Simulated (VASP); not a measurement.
# Ca3Mg (Pm-3m) in VASP: notebook

Ca3Mg is run at these levels: BLYP+D3(BJ), LDA; tasks: single point.

Everything below comes from runs of VASP 6.6.1. Logs are shortened: lines on timing, memory, paths and dates and some standing lists are left out, and cuts for length are marked.

## Step 1: The cell of the first run

The structure is cubic, space group Pm-3m (No. 221). Conventional cell: a = 5.055 Å, b = 5.055 Å, c = 5.055 Å, α = 90.00°, β = 90.00°, γ = 90.00°. Ca (site symmetry 4/mmm) has 8 Ca at 3.57 Å and 4 Mg at 3.57 Å within 4.7 Å. Within 4.7 Å of Mg (site symmetry m-3m) lie 12 Ca at 3.57 Å.

## Step 2: Single point, BLYP+D3(BJ)

INCAR reads:

```
SYSTEM = Ca3Mg
PREC     = Accurate       ! precision mode
ENCUT    = 520            ! plane-wave cutoff, eV
EDIFF    = 1E-6           ! SCF threshold, eV
ISMEAR   = -1             ! smearing method
SIGMA    = 0.1            ! smearing width, eV
LREAL    = .FALSE.        ! projectors in reciprocal space
LASPH    = .TRUE.         ! aspherical terms in the spheres
NELM     = 80             ! most SCF steps
ALGO     = Normal         ! electronic algorithm
ISIF     = 2              ! what is computed and relaxed
LWAVE    = .FALSE.        ! write WAVECAR
LCHARG   = .TRUE.         ! write CHGCAR
GGA      = B5             ! functional
ALDAX    = 1.0          
AGGAX    = 1.0          
AGGAC    = 1.0          
ALDAC    = 0.0          
IVDW     = 12             ! dispersion correction
VDW_S6   = 1.0          
VDW_S8   = 2.6996       
VDW_A1   = 0.4298       
VDW_A2   = 4.2359       
LELF     = .TRUE.         ! ELF
LVHAR    = .TRUE.       
NBANDS   = 24             ! bands
```

KPOINTS reads:

```
regular mesh
0
G
  4 4 4
  0 0 0
```

POSCAR reads:

```
Ca3Mg
1.0
    5.0546717081      0.0000000000      0.0000000000
    0.0000000000      5.0546717081      0.0000000000
    0.0000000000      0.0000000000      5.0546717081
Ca Mg
3 1
Direct
    0.5000000000      0.5000000000      0.0000000000
    0.0000000000      0.5000000000      0.5000000000
    0.5000000000      0.0000000000      0.5000000000
    0.0000000000      0.0000000000      0.0000000000
```

Potentials or basis: VASP PAW PBE potentials, release 64 (Ca_sv, Mg).

The run is started by

```bash
cat potpaw_PBE.64/Ca_sv/POTCAR potpaw_PBE.64/Mg/POTCAR > POTCAR
mpirun -np 1 vasp_std > vasp.out
```

OUTCAR:

```text
SYSTEM = Ca3Mg
   PREC = Accurate
   ENCUT = 520
   EDIFF = 1E-6
   ISMEAR = -1
   LREAL = .FALSE.
   LASPH = .TRUE.
   NELM = 80
   ISIF = 2
   GGA = B5
   IVDW = 12
 IVDW          = 12

 ion  position               nearest neighbor table
   1  0.500  0.500  0.000-
   2  0.000  0.500  0.500-
   3  0.500  0.000  0.500-
   4  0.000  0.000  0.000-

  LATTYP: Found a simple cubic cell.
 ALAT       =     5.0546717081

  Lattice vectors:

 A1 = (   5.0546717081,   0.0000000000,   0.0000000000)
 A2 = (   0.0000000000,   5.0546717081,   0.0000000000)
 A3 = (   0.0000000000,   0.0000000000,   5.0546717081)

Analysis of symmetry for initial positions (statically):
=====================================================================
 Subroutine PRICEL returns:
 Original cell was already a primitive cell.

 Routine SETGRP: Setting up the symmetry group for a
 simple cubic supercell.

 Subroutine GETGRP returns: Found 48 space group operations
 (whereof 48 operations were pure point group operations)
 out of a pool of 48 trial point group operations.

The static configuration has the point symmetry O_h .

Analysis of symmetry for dynamics (positions and initial velocities):
=====================================================================
 Subroutine PRICEL returns:
 Original cell was already a primitive cell.

 Routine SETGRP: Setting up the symmetry group for a
 simple cubic supercell.

 Subroutine GETGRP returns: Found 48 space group operations
 (whereof 48 operations were pure point group operations)
 out of a pool of 48 trial point group operations.

The dynamic configuration has the point symmetry O_h .

 Subroutine INISYM returns: Found 48 space group operations
 (whereof 48 operations are pure point group operations),
 and found     1 'primitive' translations

----------------------------------------------------------------------------------------

                                     Primitive cell

  volume of cell :     129.1454

  direct lattice vectors                    reciprocal lattice vectors
     5.054671708  0.000000000  0.000000000     0.197836785  0.000000000  0.000000000
     0.000000000  5.054671708  0.000000000     0.000000000  0.197836785  0.000000000
[... 69 lines left out ...]
   LNONCOLLINEAR =      F non collinear calculations
   LSORBIT =      F    spin-orbit coupling
   LASPH  =      T    aspherical Exc in radial PAW
   ENCUT  =  520.0 eV  38.22 Ry    6.18 a.u.   9.40  9.40  9.40*2*pi/ulx,y,z
   NELM   =     80;   NELMIN=  2; NELMDL= -5     # of ELM steps
   EDIFF  = 0.1E-05   stopping-criterion for ELM
   LREAL  =      F    real-space projection
   EDIFFG = 0.1E-04   stopping-criterion for IOM
   NSW    =      0    number of steps for IOM
   IBRION =     -1    ionic relax: 0-MD 1-quasi-New 2-CG
   NFREE  =      0    steps in history (QN), initial steepest desc. (CG)
   ISIF   =      2    stress and relaxation
   ISYM   =      2    0-nonsym 1-usesym 2-fastsym
   POTIM  = 0.5000    time-step for ionic-motion
   TEBEG  =    0.0;   TEEND  =   0.0 temperature during run
   PSTRESS=    0.0 pullay stress
   NELECT =      32.0000    total number of electrons
   NUPDOWN=      -1.0000    fix difference up-down
   EMIN   =  10.00;   EMAX   =-10.00  energy-range for DOS
   EFERMI =   0.00;   METHOD = LEGACY
   ISMEAR =    -1;   SIGMA  =   0.10  broadening in eV -4-tet -1-fermi 0-gaus
   EFERMI_NEDOS =   21; number of points for ismear=-14 and -15
   IALGO  =     38    algorithm
   IMIX   =      4    mixing-type and parameters
     AMIX     =   0.40;   BMIX     =  1.00
     AMIX_MAG =   1.60;   BMIX_MAG =  1.00
  volume/ion in A,a.u.               =      32.29       217.88
  Fermi-wavevector in a.u.,A,eV,Ry     =   1.028250  1.943110 14.385401  1.057297
  Thomas-Fermi vector in A             =   2.162236
   LORBIT       =      0    0 simple, 1 ext, 2 COOP (PROOUT), +10 PAW based schemes
   GGA     = B5    functional components
   LHFCALC =     F    Hartree Fock is set to
   AEXX    =    0.0000 exact exchange contribution
   IVDW    =    12    specifies the selected vdW correction
   LEPSILON=     F    determine dielectric tensor
   LRPA    =     F    only Hartree local field effects (RPA)
 non-spin polarized calculation
  energy-cutoff  :      520.00
  volume of cell :      129.15
 maximum number of plane-waves:      3514
 NGX is ok and might be reduce to    40
   NGX = 19   NGY = 19   NGZ = 19

 number of electron      31.9999992 magnetization

 Free energy of the ion-electron system (eV)
  ---------------------------------------------------
  ext. energy  EPLUGINS =         0.00000000
  ---------------------------------------------------
  free energy    TOTEN  =        -4.54882786 eV

  energy without entropy =       -4.41179642  energy(sigma->0) =       -4.48031214

 E-fermi :   3.0450     XC(G=0):  -7.8918

 val. band max:        2.9881810292   @ k =   0.2500   0.2500   0.0000
 cond. band min:       3.0526402329   @ k =   0.0000   0.0000   0.0000
 fundamental gap:      0.0644592038
 Fermi energy:         3.0449595478

 k-point     1 :       0.0000    0.0000    0.0000
  band No.  band energies     occupation
      1     -38.5890      2.00000
      2     -38.5438      2.00000
      3     -38.5438      2.00000
      4     -19.8199      2.00000
      5     -19.8199      2.00000
      6     -19.8199      2.00000
[... 259 lines left out ...]
     23       5.3884      0.00000
     24       5.9279      0.00000

------------------------ aborting loop because EDIFF is reached ----------------------------------------

 Edisp (eV)   -2.63976

 E8    (eV) :    -2.0446

  FORCE on cell =-STRESS in cart. coord.  units (eV):
  Direction    XX          YY          ZZ          XY          YZ          ZX
  --------------------------------------------------------------------------------------
  -------------------------------------------------------------------------------------
  Total       0.00515     0.00515     0.00515     0.00000    -0.00000     0.00000
  in kB       0.06388     0.06388     0.06388     0.00000    -0.00000     0.00000
  external pressure =        0.06 kB  Pullay stress =        0.00 kB

 VOLUME and BASIS-vectors are now :
 -----------------------------------------------------------------------------
  energy-cutoff  :      520.00
  volume of cell :      129.15
      direct lattice vectors                 reciprocal lattice vectors
     5.054671708  0.000000000  0.000000000     0.197836785  0.000000000  0.000000000
     0.000000000  5.054671708  0.000000000     0.000000000  0.197836785  0.000000000
     0.000000000  0.000000000  5.054671708     0.000000000  0.000000000  0.197836785

 POSITION                                       TOTAL-FORCE (eV/Angst)
 -----------------------------------------------------------------------------------
      2.52734      2.52734      0.00000         0.000000      0.000000      0.000000
      0.00000      2.52734      2.52734         0.000000      0.000000      0.000000
      2.52734      0.00000      2.52734         0.000000      0.000000      0.000000
      0.00000      0.00000      0.00000         0.000000      0.000000      0.000000
 -----------------------------------------------------------------------------------
    total drift:                               -0.000000     -0.000000     -0.000000

  FREE ENERGIE OF THE ION-ELECTRON SYSTEM (eV)
  ---------------------------------------------------
  free  energy   TOTEN  =        -7.1885910887 eV

  energy  without entropy=       -7.0515596540  energy(sigma->0) =       -7.12007537
```

OSZICAR:

```text
N       E                     dE             d eps       ncg     rms          rms(c)
DAV:   1     0.294105291727E+03    0.29411E+03   -0.15412E+04   480   0.121E+03
DAV:   2     0.126569219998E+02   -0.28145E+03   -0.27472E+03   536   0.363E+02
DAV:   3    -0.354416677226E+01   -0.16201E+02   -0.15915E+02   952   0.623E+01
DAV:   4    -0.460750758165E+01   -0.10633E+01   -0.10534E+01   760   0.159E+01
DAV:   5    -0.465222798142E+01   -0.44720E-01   -0.44711E-01   736   0.295E+00    0.363E+00
DAV:   6    -0.453034661714E+01    0.12188E+00   -0.30036E-01   608   0.278E+00    0.229E+00
DAV:   7    -0.454095259162E+01   -0.10606E-01   -0.10637E-01   696   0.176E+00    0.869E-01
DAV:   8    -0.454778127724E+01   -0.68287E-02   -0.23637E-02   632   0.104E+00    0.933E-02
DAV:   9    -0.454869292696E+01   -0.91165E-03   -0.20935E-03   784   0.217E-01    0.479E-02
DAV:  10    -0.454880602678E+01   -0.11310E-03   -0.24557E-04   664   0.827E-02    0.247E-02
DAV:  11    -0.454882959360E+01   -0.23567E-04   -0.50324E-05   656   0.317E-02    0.376E-03
DAV:  12    -0.454882802945E+01    0.15642E-05   -0.39497E-06   616   0.854E-03    0.148E-03
DAV:  13    -0.454882785830E+01    0.17115E-06   -0.39560E-07   424   0.434E-03
   1 F= -.71885911E+01 E0= -.71200754E+01  d E =-.137031E+00
```

stdout:

```text
POSCAR found type information on POSCAR CaMg
 POSCAR found :  2 types and       4 ions
 scaLAPACK will be used
 -----------------------------------------------------------------------------
|                                                                             |
|                                                                             |
|     You enforced a specific xc type in the INCAR file but a different       |
|     I HOPE YOU KNOW WHAT YOU ARE DOING!                                     |
|                                                                             |
 -----------------------------------------------------------------------------

 LDA part: xc-table for (Slater(with rela. corr.)+VWN5), standard interpolation
 POSCAR, INCAR and KPOINTS ok, starting setup
 FFT: planning ... GRIDC
 FFT: planning ... GRID_SOFT
 FFT: planning ... GRID
 WAVECAR not read
 entering main loop
```

Wall time 42 s (1 thread of Intel Xeon 6975P-C (Granite Rapids), shared host); peak memory 0.25 GiB.

Results:

```
Free energy                : -7.1886 eV
Pressure                   : 0.0 GPa
Band gap on the k mesh     : zero (bands 16 and 17 overlap by 0.67 eV)
Dispersion energy per atom : -0.660 eV
```

Caveat: the PAW data sets were made with another functional, which shifts forces and pressure a little.

## Step 3: Single point, LDA

This run uses another cell than the first one, of 33.10 Å³/atom.

INCAR reads:

```
SYSTEM = Ca3Mg
PREC = Accurate ; ENCUT = 520
EDIFF = 1E-7 ; ISMEAR = -1
SIGMA = 0.1 ; LREAL = .False.
LASPH = .True. ; NELM = 100
ALGO = Normal ; ISIF = 2
LWAVE = .False. ; LCHARG = .False.
GGA = CA ; NBANDS = 24
```

KPOINTS reads:

```
regular mesh
0
Gamma
  4 4 4
  0 0 0
```

POSCAR reads:

```
Ca3Mg
1.0
    5.0969291854      0.0000000000      0.0000000000
    0.0000000000      5.0969291854      0.0000000000
    0.0000000000      0.0000000000      5.0969291854
Ca Mg
3 1
Direct
    0.5000000000      0.5000000000      0.0000000000
    0.0000000000      0.5000000000      0.5000000000
    0.5000000000      0.0000000000      0.5000000000
    0.0000000000      0.0000000000      0.0000000000
```

Potentials or basis: VASP PAW LDA potentials, release 64 (Ca_sv, Mg).

The run is started by

```bash
cat potpaw_LDA.64/Ca_sv/POTCAR potpaw_LDA.64/Mg/POTCAR > POTCAR
mpirun -np 1 vasp_std > vasp.out
```

OUTCAR:

```text
SYSTEM = Ca3Mg
   PREC = Accurate
   ENCUT = 520
   EDIFF = 1E-7
   ISMEAR = -1
   LREAL = .False.
   LASPH = .True.
   NELM = 100
   ISIF = 2
   GGA = CA

 ion  position               nearest neighbor table
   1  0.500  0.500  0.000-
   2  0.000  0.500  0.500-
   3  0.500  0.000  0.500-
   4  0.000  0.000  0.000-

  LATTYP: Found a simple cubic cell.
 ALAT       =     5.0969291854

  Lattice vectors:

 A1 = (   5.0969291854,   0.0000000000,   0.0000000000)
 A2 = (   0.0000000000,   5.0969291854,   0.0000000000)
 A3 = (   0.0000000000,   0.0000000000,   5.0969291854)

Analysis of symmetry for initial positions (statically):
=====================================================================
 Subroutine PRICEL returns:
 Original cell was already a primitive cell.

 Routine SETGRP: Setting up the symmetry group for a
 simple cubic supercell.

 Subroutine GETGRP returns: Found 48 space group operations
 (whereof 48 operations were pure point group operations)
[... 149 lines left out ...]
  free energy    TOTEN  =        -8.71627968 eV

  energy without entropy =       -8.57436623  energy(sigma->0) =       -8.64532296

 E-fermi :   2.3154     XC(G=0):  -8.4938

 val. band max:        2.3057090836   @ k =   0.0000   0.0000   0.0000
 cond. band min:       2.3317585737   @ k =   0.5000   0.5000   0.2500
 fundamental gap:      0.0260494902
 Fermi energy:         2.3154297043

 k-point     1 :       0.0000    0.0000    0.0000
  band No.  band energies     occupation
      1     -38.8730      2.00000
      2     -38.8300      2.00000
      3     -38.8300      2.00000
      4     -20.2770      2.00000
      5     -20.2770      2.00000
      6     -20.2770      2.00000
[... 259 lines left out ...]
     23       4.6758      0.00000
     24       5.2648      0.00000

------------------------ aborting loop because EDIFF is reached ----------------------------------------

  FORCE on cell =-STRESS in cart. coord.  units (eV):
  Direction    XX          YY          ZZ          XY          YZ          ZX
  --------------------------------------------------------------------------------------
  -------------------------------------------------------------------------------------
  Total       -0.1202328     -0.1202328     -0.1202328     -0.0000000     -0.0000000      0.0000000
  in kB       -1.4548146     -1.4548146     -1.4548146     -0.0000000     -0.0000000      0.0000000
  external PRESSURE =      -1.4548146 kB  Pullay stress =       0.0000000 kB

 VOLUME and BASIS-vectors are now :
 -----------------------------------------------------------------------------
  energy-cutoff  :      520.00
  volume of cell :      132.41
      direct lattice vectors                 reciprocal lattice vectors
     5.096929185  0.000000000  0.000000000     0.196196565  0.000000000  0.000000000
     0.000000000  5.096929185  0.000000000     0.000000000  0.196196565  0.000000000
     0.000000000  0.000000000  5.096929185     0.000000000  0.000000000  0.196196565

 POSITION                                       TOTAL-FORCE (eV/Angst)
 -----------------------------------------------------------------------------------
      2.54846      2.54846      0.00000         0.000000      0.000000      0.000000
      0.00000      2.54846      2.54846         0.000000      0.000000      0.000000
      2.54846      0.00000      2.54846         0.000000      0.000000      0.000000
      0.00000      0.00000      0.00000         0.000000      0.000000      0.000000
 -----------------------------------------------------------------------------------
    total drift:                               -0.000000     -0.000000     -0.000000

  FREE ENERGIE OF THE ION-ELECTRON SYSTEM (eV)
  ---------------------------------------------------
  free  energy   TOTEN  =        -8.7162796838 eV

  energy  without entropy=       -8.5743662306  energy(sigma->0) =       -8.64532296
```

It took 19 s on 1 thread of Intel Xeon 6975P-C (Granite Rapids), shared host; peak memory 0.2 GiB.

What came out:

```
Free energy            : -8.7163 eV
Pressure               : -0.1 GPa
Band gap on the k mesh : zero (bands 16 and 17 overlap by 0.71 eV)
```

The gap in the log of VASP goes by the Fermi energy; the results here count the filled bands.